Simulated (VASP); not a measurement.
# LuSb (Fm-3m) in VASP: notebook, part 2 of 2

VASP 6.6.1.

## (4) Single point, PBEsol

This run uses another cell than the first one, of 29.20 Å³/atom, 1.083 times its volume.

Contents of INCAR:

```
SYSTEM = LuSb
  PREC = Accurate
  ENCUT = 520
  EDIFF = 1E-6
  ISMEAR = 1
  SIGMA = 0.05
  LREAL = .False.
  LASPH = .True.
  NELM = 100
  ALGO = Normal
  ISIF = 2
  LWAVE = .False.
  LCHARG = .False.
  GGA = PS
  NBANDS = 22
```

Contents of KPOINTS:

```
regular mesh
0
Gamma
  7 7 7
  0 0 0
```

Contents of POSCAR:

```
LuSb
1.0
    0.0000000000      3.0793267840      3.0793267840
    3.0793267840      0.0000000000      3.0793267840
    3.0793267840      3.0793267840      0.0000000000
Lu Sb
1 1
Direct
    0.0000000000      0.0000000000      0.0000000000
    0.5000000000      0.5000000000      0.5000000000
```

Potentials or basis: VASP PAW PBE potentials, release 64 (Lu, Sb).

Launch:

```bash
$ cat potpaw_PBE.64/Lu/POTCAR potpaw_PBE.64/Sb/POTCAR > POTCAR
$ mpirun -np 1 vasp_std > vasp.out
```

OUTCAR:

```text
SYSTEM = LuSb
   PREC = Accurate
   ENCUT = 520
   EDIFF = 1E-6
   ISMEAR = 1
   LREAL = .False.
   LASPH = .True.
   NELM = 100
   ISIF = 2
   GGA = PS

 ion  position               nearest neighbor table
   1  0.000  0.000  0.000-   2 3.08   2 3.08   2 3.08   2 3.08   2 3.08   2 3.08
   2  0.500  0.500  0.500-   1 3.08   1 3.08   1 3.08   1 3.08   1 3.08   1 3.08

  LATTYP: Found a face centered cubic cell.
 ALAT       =     6.1586535680

  Lattice vectors:

 A1 = (   0.0000000000,   3.0793267840,   3.0793267840)
 A2 = (   3.0793267840,   0.0000000000,   3.0793267840)
 A3 = (   3.0793267840,   3.0793267840,   0.0000000000)

Analysis of symmetry for initial positions (statically):
=====================================================================
 Subroutine PRICEL returns:
 Original cell was already a primitive cell.

 Routine SETGRP: Setting up the symmetry group for a
 face centered cubic supercell.

 Subroutine GETGRP returns: Found 48 space group operations
 (whereof 48 operations were pure point group operations)
 out of a pool of 48 trial point group operations.

The static configuration has the point symmetry O_h .

[... 152 lines left out ...]
  free energy    TOTEN  =       -11.48291287 eV

  energy without entropy =      -11.48258687  energy(sigma->0) =      -11.48280421

 E-fermi :   4.3708     XC(G=0): -10.2320

 val. band max:        4.3555419129   @ k =   0.1429   0.1429   0.0000
 cond. band min:       4.5722784791   @ k =   0.2857   0.2857   0.0000
 fundamental gap:      0.2167365662
 Fermi energy:         4.3707983473

 k-point     1 :       0.0000    0.0000    0.0000
  band No.  band energies     occupation
      1     -52.2213      2.00000
      2     -22.8506      2.00000
      3     -22.8506      2.00000
      4     -22.8506      2.00000
      5      -5.7148      2.00000
      6      -0.9015      2.00000
[... 489 lines left out ...]
     21      10.9672      0.00000
     22      12.6419      0.00000

------------------------ aborting loop because EDIFF is reached ----------------------------------------

  FORCE on cell =-STRESS in cart. coord.  units (eV):
  Direction    XX          YY          ZZ          XY          YZ          ZX
  --------------------------------------------------------------------------------------
  -------------------------------------------------------------------------------------
  Total       -1.5542856     -1.5542856     -1.5542856     -0.0000000      0.0000000     -0.0000000
  in kB      -42.6426389    -42.6426389    -42.6426389     -0.0000000      0.0000000     -0.0000000
  external PRESSURE =     -42.6426389 kB  Pullay stress =       0.0000000 kB

 VOLUME and BASIS-vectors are now :
 -----------------------------------------------------------------------------
  energy-cutoff  :      520.00
  volume of cell :       58.40
      direct lattice vectors                 reciprocal lattice vectors
     0.000000000  3.079326784  3.079326784    -0.162373153  0.162373153  0.162373153
     3.079326784  0.000000000  3.079326784     0.162373153 -0.162373153  0.162373153
     3.079326784  3.079326784  0.000000000     0.162373153  0.162373153 -0.162373153

 POSITION                                       TOTAL-FORCE (eV/Angst)
 -----------------------------------------------------------------------------------
      0.00000      0.00000      0.00000         0.000000     -0.000000     -0.000000
      3.07933      3.07933      3.07933        -0.000000      0.000000      0.000000
 -----------------------------------------------------------------------------------
    total drift:                                0.000000     -0.000000     -0.000000

  FREE ENERGIE OF THE ION-ELECTRON SYSTEM (eV)
  ---------------------------------------------------
  free  energy   TOTEN  =       -11.4829128749 eV

  energy  without entropy=      -11.4825868726  energy(sigma->0) =      -11.48280421
```

stdout:

```text
POSCAR found type information on POSCAR LuSb
 POSCAR found :  2 types and       2 ions
 scaLAPACK will be used
 -----------------------------------------------------------------------------
|                                                                             |
|                                                                             |
|     You enforced a specific xc type in the INCAR file but a different       |
|     I HOPE YOU KNOW WHAT YOU ARE DOING!                                     |
|                                                                             |
 -----------------------------------------------------------------------------

 LDA part: xc-table for (Slater+PW92), standard interpolation
 POSCAR, INCAR and KPOINTS ok, starting setup
 FFT: planning ... GRIDC
 FFT: planning ... GRID_SOFT
 FFT: planning ... GRID
 WAVECAR not read
 entering main loop
```

It took 11 s on 1 thread of AMD EPYC 9R45 (Zen 5), shared host; peak memory 0.16 GiB.

Results:

```yaml
Free_energy: -11.4829 eV
Pressure: -4.3 GPa
Band_gap_on_the_k_mesh: none (metal or under the smearing width)
```

Caveat: the PAW data sets were made with another functional, which shifts forces and pressure a little.

## (5) The runs side by side

```tsv
cell	gap on the mesh (eV)	pressure (GPa)
Fm-3m, 26.95 Å³/atom	none	0.4
Fm-3m, 28.08 Å³/atom	none	-2.2
Fm-3m, 29.2 Å³/atom	none	-4.3
```

Alike in all rows: task single point; level PBEsol; potentials or basis VASP PAW PBE potentials, release 64 (Lu, Sb); no spin polarisation; k mesh 7 × 7 × 7; cutoff (eV) 520; smearing methfessel-paxton 0.05 eV.

Every run on the cell as given and a fine mesh finds a metal.

Caveats: the PAW data sets were made with another functional, which shifts forces and pressure a little.

Total energies depend on the potentials used, so only differences within one code and one set of settings carry meaning.
